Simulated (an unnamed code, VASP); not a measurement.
# EuS in two plane-wave programs, part 2 of 2

One calculation is typed for both programs; each brings its own data sets. How far apart do they land? The cell is taken from a series of runs on this material, whose earlier steps may have relaxed, scaled, displaced or heated it; both programs get it as it stands.

VASP 6.6.1 and the unnamed code.

So far: Starting point; VASP: single point, PBEsol.

### Step 3. The unnamed code: single point, PBEsol

Level of this step: the unnamed code beside VASP: Kohn-Sham DFT, plane waves, PBEsol (unnamed code).

The unnamed code runs on its default PAW (the set named soft_2) files.

The same cell, functional, mesh and smearing now go to the unnamed code, which takes its cutoff from its data sets.

Contents of input.yaml:

```yaml
crystal:
  lattice:
    - [0.0, 2.9785, 2.9785]
    - [2.9785, 0.0, 2.9785]
    - [2.9785, 2.9785, 0.0]
  atoms:
    - { symbol: Eu, position: [0.0, 0.0, 0.0], spin: 7.0 }
    - { symbol: S, position: [0.5, 0.5, 0.5] }
magnetization:
  spin_polarized: true
kpoints:
  mp_grid: { grid: [7, 7, 7] }
  band_path:
    path:
      - [[0.0, 0.0, 0.0], [0.5, 0.0, 0.5], [0.5, 0.25, 0.75], [0.375, 0.375, 0.75], [0.0, 0.0, 0.0], [0.5, 0.5, 0.5], [0.625, 0.25, 0.625], [0.5, 0.25, 0.75], [0.5, 0.5, 0.5], [0.375, 0.375, 0.75]]
      - [[0.625, 0.25, 0.625], [0.5, 0.0, 0.5]]
    npoints: 6
scf:
  occupations: { method: gaussian, width: 0.02 }
  n_extra_bands: 10
hamiltonian:
  xc: pbesol
  pseudopotentials: { kind: paw }
output:
  optics:
    e_range: [0, 14]
    de: 0.025
    sigma: 0.1
    nscf_kmesh: { grid: [10, 10, 10] }
    kdotp_interpolation: "on"
    bands: { spectra_wanted_up_to: 14 }
  write_bands: true
```

Launch:

```console
dft run input.yaml --threads 4 --pin off --max-ram 8192MiB --backend cpu --events-out ev --progress --plain --runs-dir out
```

Numbers of over 12 decimals in the logs are rounded to 6 here.

What it wrote:

```text
scf.n_extra_bands = 10 over 12 filled bands (N_el = 23.0): the run solves 22 bands
Engine: dft, aarch64-unknown-linux-gnu
Pseudopotentials: kind: paw
Pseudopotential: Eu, paw, valence charge 17, recommended cutoff 420 eV (normal), Eu.paw
Pseudopotential: S, paw, valence charge 6, recommended cutoff 420 eV (normal), S.paw
Functional definition: PBEsol
  exchange = pbesol_x
  correlation = pbesol_c
Crystal: 2 atoms, lattice volume = 52.847 Å³
Basis set: ecut = 420 eV, 1037 PW (Γ)
Bands: 22, of which v1, the nominal top of the filled ones, is band 12 counted from 1 (11 counted from 0)
Symmetry: 48 space group operations
Space group: Fm-3m (ITA 225), of the structure as read, at distance tolerance 3.8e-5 Å
Magnetic group: BNS 225.116 (UNI 1618), of the structure as read, at distance tolerance 3.8e-5 Å
k-points: 20 of 343
Non-local potential: Eu, projectors of the file, l = 0: 3, l = 1: 2, l = 2: 2, l = 3: 3
Non-local potential: S, projectors of the file, l = 0: 2, l = 1: 2, l = 2: 2
PAW form: soft (Blöchl's): semilocal exchange-correlation on the pseudo side does not see the compensation charge
PAW frozen core: Eu, regenerated for the run's functional, and the local potential with it (the file was generated under x = pbe(κ = 0.804, μ = 0.219515), c = pbe(β = 0.066725))
PAW frozen core: S, regenerated for the run's functional, and the local potential with it (the file was generated under x = pbe(κ = 0.804, μ = 0.219515), c = pbe(β = 0.066725))
PAW one-centre angular grid: Eu, 590 points (default); XC on 64 Gauss nodes
PAW one-centre angular grid: S, 110 points (default); XC on 64 Gauss nodes
Initial density: superposition of atomic densities (chi_scale 0.1, normalization cell)
Starting moments: Σ|m| = 7 μB on 1 of 2 sites
Initial wavefunctions: pseudopotential atomic-orbital guess
Functional: x = pbesol(κ = 0.804, μ = 0.123457), c = pbesol(β = 0.046)
SCF iter   1: F=—  HF=-9552.911497 eV  |F-HF|=—  |Δ(HF+E_count)|=         —  Δρ=3.85e-2 (↑3.85e-2 ↓2.24e-2)  dr2=8.11e-1  dr2_m=3.45e-1  M=6.857 μB ∫|m|=6.951 μB  β_m=0.30  ethr=3.10e-3  ⟨swp⟩=6.0  Hψ=4236  notcnv=0
Mixer restart at iter 1: flushing history
preconditioner: auto → none  [insulator: Δε(μ)=0.036 eV  Ē_g=12.552 eV  σ=0.020 eV  W_gap=0.78  n_scr=14 (ndim 8)  ℏωp=23.4 eV  f_vac=0.000  D(μ)=2.53/eV (n_scr^D=14)  ε∞_Penn≈4.5]
SCF iter   2: F=—  HF=-9553.042113 eV  |F-HF|=—  |Δ(HF+E_count)|=   1.31e-1  Δρ=2.25e-2 (↑2.25e-2 ↓1.48e-2)  dr2=1.34e-1  dr2_m=1.45e-1  M=6.859 μB ∫|m|=6.967 μB  β_m=0.42  ethr=3.10e-3  ⟨swp⟩=2.8  Hψ=1780  notcnv=0  defer=98
SCF iter   3: F=—  HF=-9553.372130 eV  |F-HF|=—  |Δ(HF+E_count)|=   3.30e-1  Δρ=1.26e-2 (↑1.26e-2 ↓6.56e-3)  dr2=2.94e-2  dr2_m=4.01e-2  M=6.877 μB ∫|m|=7.002 μB  β_m=0.68  ethr=5.83e-4  ⟨swp⟩=2.8  Hψ=1671  notcnv=0  defer=98
SCF iter   4: F=—  HF=-9553.672638 eV  |F-HF|=—  |Δ(HF+E_count)|=         —  Δρ=3.63e-3 (↑3.63e-3 ↓2.06e-3)  dr2=5.14e-3  dr2_m=2.11e-3  M=6.965 μB ∫|m|=7.095 μB  β_m=0.68  ethr=1.28e-4  ⟨swp⟩=3.6  Hψ=2248  notcnv=0  defer=98
Mixer restart at iter 4: flushing history
SCF iter   5: F=—  HF=-9553.699420 eV  |F-HF|=—  |Δ(HF+E_count)|=   2.68e-2  Δρ=3.23e-3 (↑3.23e-3 ↓7.95e-4)  dr2=4.04e-3  dr2_m=1.47e-3  M=6.965 μB ∫|m|=7.103 μB  β_m=0.84  ethr=2.23e-5  ⟨swp⟩=2.0  Hψ=1742  notcnv=0  defer=98
SCF iter   6: F=—  HF=-9553.719875 eV  |F-HF|=—  |Δ(HF+E_count)|=   2.05e-2  Δρ=7.75e-4 (↑7.09e-4 ↓7.75e-4)  dr2=6.22e-4  dr2_m=7.92e-5  M=6.965 μB ∫|m|=7.103 μB  β_m=0.86  ethr=1.76e-5  ⟨swp⟩=3.0  Hψ=1932  notcnv=0  defer=98
SCF iter   7: F=—  HF=-9553.726460 eV  |F-HF|=—  |Δ(HF+E_count)|=   6.58e-3  Δρ=2.14e-3 (↑2.14e-3 ↓1.64e-4)  dr2=2.04e-3  dr2_m=5.44e-4  M=6.965 μB ∫|m|=7.105 μB  β_m=0.67  ethr=2.70e-6  ⟨swp⟩=2.0  Hψ=1795  notcnv=0  defer=98
SCF iter   8: F=—  HF=-9553.728047 eV  |F-HF|=—  |Δ(HF+E_count)|=   1.59e-3  Δρ=4.11e-4 (↑4.11e-4 ↓1.96e-4)  dr2=3.95e-5  dr2_m=4.03e-5  M=6.965 μB ∫|m|=7.104 μB  β_m=0.83  ethr=2.70e-6  ⟨swp⟩=2.5  Hψ=1717  notcnv=0  defer=98
SCF iter   9: F=—  HF=-9553.728278 eV  |F-HF|=—  |Δ(HF+E_count)|=   2.31e-4  Δρ=1.49e-4 (↑1.49e-4 ↓2.91e-5)  dr2=1.02e-5  dr2_m=2.58e-6  M=6.965 μB ∫|m|=7.101 μB  β_m=0.77  ethr=1.72e-7  ⟨swp⟩=2.3  Hψ=1635  notcnv=0  defer=98
SCF iter  10: F=—  HF=-9553.728301 eV  |F-HF|=—  |Δ(HF+E_count)|=   2.28e-5  Δρ=2.77e-5 (↑2.77e-5 ↓1.38e-5)  dr2=2.30e-7  dr2_m=1.34e-7  M=6.965 μB ∫|m|=7.101 μB  β_m=0.88  ethr=4.43e-8  ⟨swp⟩=2.0  Hψ=1531  notcnv=0  defer=98
SCF iter  11: F=—  HF=-9553.728302 eV  |F-HF|=—  |Δ(HF+E_count)|=   7.80e-7  Δρ=2.63e-6 (↑2.63e-6 ↓2.54e-6)  dr2=3.21e-9  dr2_m=2.38e-9  M=6.965 μB ∫|m|=7.100 μB  β_m=0.94  ethr=1.00e-9  ⟨swp⟩=2.0  Hψ=1342  notcnv=0  defer=98
SCF iter  12: F=—  HF=-9553.728302 eV  |F-HF|=—  |Δ(HF+E_count)|=   5.81e-9  Δρ=9.68e-7 (↑9.68e-7 ↓3.12e-7)  dr2=6.38e-10  dr2_m=1.16e-10  M=6.965 μB ∫|m|=7.100 μB  β_m=0.95  ethr=1.39e-11  ⟨swp⟩=2.2  Hψ=1321  notcnv=0  defer=98
SCF iter  13: F=—  HF=-9553.728302 eV  |F-HF|=—  |Δ(HF+E_count)|=  1.64e-11  Δρ=5.05e-7 (↑5.05e-7 ↓4.61e-8)  dr2=1.36e-10  dr2_m=2.82e-11  M=6.965 μB ∫|m|=7.100 μB  β_m=0.93  ethr=2.78e-12  ⟨swp⟩=2.0  Hψ=1340  notcnv=0  defer=98
SCF iter  14: F=—  HF=-9553.728302 eV  |F-HF|=—  |Δ(HF+E_count)|=  1.26e-10  Δρ=1.35e-7 (↑1.35e-7 ↓1.08e-8)  dr2=9.23e-12  dr2_m=2.03e-12  M=6.965 μB ∫|m|=7.100 μB  β_m=0.95  ethr=1.00e-12  ⟨swp⟩=2.0  Hψ=1232  notcnv=0  defer=98
SCF iter  15: F=-9553.728302 eV  HF=-9553.728302 eV  |F-HF|=5.46e-12  |Δ(HF+E_count)|=  5.46e-12  Δρ=2.44e-8 (↑2.44e-8 ↓2.11e-9)  dr2=2.98e-13  dr2_m=6.68e-14  M=6.965 μB ∫|m|=7.100 μB  ethr=1.00e-12  ⟨swp⟩=8.3  Hψ=3524  notcnv=0
SCF 1 converged in 15 iterations: F = -9553.728302 eV  dr2 = 2.98e-13
  greatest PAW one-centre occupation: 1.000 electrons in one spin orbital (limit 2), on the Eu atom at site 0 (counted from 0), in its partial waves of l = 0
NSCF: frozen V_eff on 62 k-points
NSCF: frozen V_eff on 47 k-points
output.optics: what the bands over the 35 summed would add to eps1, eps2 and the energy-loss function is held between a lower and an upper bound (9 Lanczos steps). eps1, eps2 and their loss function (loss_summed_bands) are given on every row as the summed bands alone make them. Along an axis, on a row where the two bounds hold the loss function to about 1 % of the greater of itself and 0.5 % of |1/eps|, its cell (loss_completed) is given, with the completed eps1 and eps2 that it is formed of (a cell that is left empty reads nan in the table and null in the record). The two bounds hold it so along every axis on all 560 rows up to 14.000 eV. [rest of the remark cut]
SCF converged after 15 iterations
Magnetization: 6.9650 μB (14.9825 up, 8.0175 down)
Absolute magnetization: 7.1003 μB (∫|ρ↑−ρ↓|, with the PAW one-centre terms)
Spin contamination: 0.0111 ħ² per cell (⟨S²⟩ above its minimum at these occupations)
Per-site moments (μB) at R_I (Å): [(6.745297, 1.22863125), (-0.061216, 1.22863125)]
Free energy (F): -9553.728302 eV
Harris-Foulkes:  -9553.728302 eV  (|F-HF|=5.46e-12)
Internal energy: -9553.728084 eV  (E = F + TS)
E sigma→0 (E₀):  -9553.728193 eV
Entropy (-TS):   -0.000217 eV (-0.109 meV/atom)
Fermi energy:    10.095055 eV
--- Per-component energies (eV) ---
  E_band       = -10.931119
  E_kinetic    = 459.593749
  E_local      = -2151.082072  (includes V_loc(G=0)·N_el)
  E_nonlocal   = 501.649442
  E_hartree    = 848.658104
  E_xc         = -273.324866
  E_vxc        = -291.381508  (∫ρ·V_xc dr)
  E_paw        = -6870.226540  (= ΣΔE_a)
  E_vpaw       = -227.026909  (= ΣTr[D̂ρ^β])
  E_aug_tail   = 0.000001  (compensation charges beyond the density's cutoff)
  E_ewald      = -2069.644683
  E_core_change = 0.648780  (= ΣΔE_core)
  E_smearing   = -0.000217  (= −TS)
  E_closure    = 0.000000  (closes the sum)
  Σ components = -9553.728302   (vs F -9553.728302, Δ=0.00e0)
--- Band table (eV; the first three rows and the last of 40) ---
  k-point 0 ↑: bands = [... 8 lower, 9.7364, 9.8954, 9.8954, 9.8954, 10.2192, 10.2192, 10.2192, 10.9215, ... 6 higher]
  k-point 1 ↑: bands = [... 8 lower, 9.7256, 9.8574, 9.8574, 9.8963, 10.0103, 10.0521, 10.0521, 11.2909, ... 6 higher]
  k-point 2 ↑: bands = [... 8 lower, 9.7120, 9.7999, 9.7999, 9.8982, 9.9045, 9.9080, 9.9080, 11.7541, ... 6 higher]
  k-point 19 ↓: bands = [... 8 lower, 11.9680, 12.9146, 14.2232, 14.3145, 14.3730, 14.4589, 14.5316, 14.6988, ... 6 higher]
```

Wall time 1.9 min (4 threads of Arm Neoverse N1, shared host); peak memory 1.2 GiB.

### Step 4. Side by side

Known differences besides the potentials themselves: the cutoff is 420 eV in the unnamed code and 520 eV in VASP; the unnamed code makes its cores anew for this functional, VASP keeps those of its PBE data sets; site moments are counted in spheres of each program's own size. Total energies have different zeros and are not compared.

The two programs side by side:

```csv
quantity,unnamed code,VASP,difference
total moment (μB),6.97,6.96,0.00
moment on Eu1 (μB),6.75,6.59,+0.16
moment on S2 (μB),-0.06,-0.07,+0.01
```

### Step 5. What came out

| Item | Value |
| --- | --- |
| difference in total moment (single point, PBEsol) | 1.1e-4 μB |

In words: The difference in total moment is 1.1e-4 μB (single point, PBEsol). How closely two codes agree says nothing of how well the functional describes the real material.

[Lines on the potential files, build, host, timing and source positions are cut from VASP's logs without a mark.]

[Logs are printed without paths, hosts, clocks, repeated set-up lines and the standing remarks that a program may print on its own settings, such as how far it seeks lower states.]

[Hosts, paths, dates, database ids (printed as entryN), source tags and the programs' standing remarks are cut or masked in the printed files.]

[VASP runs that did not converge can be left out without a line of their own.]
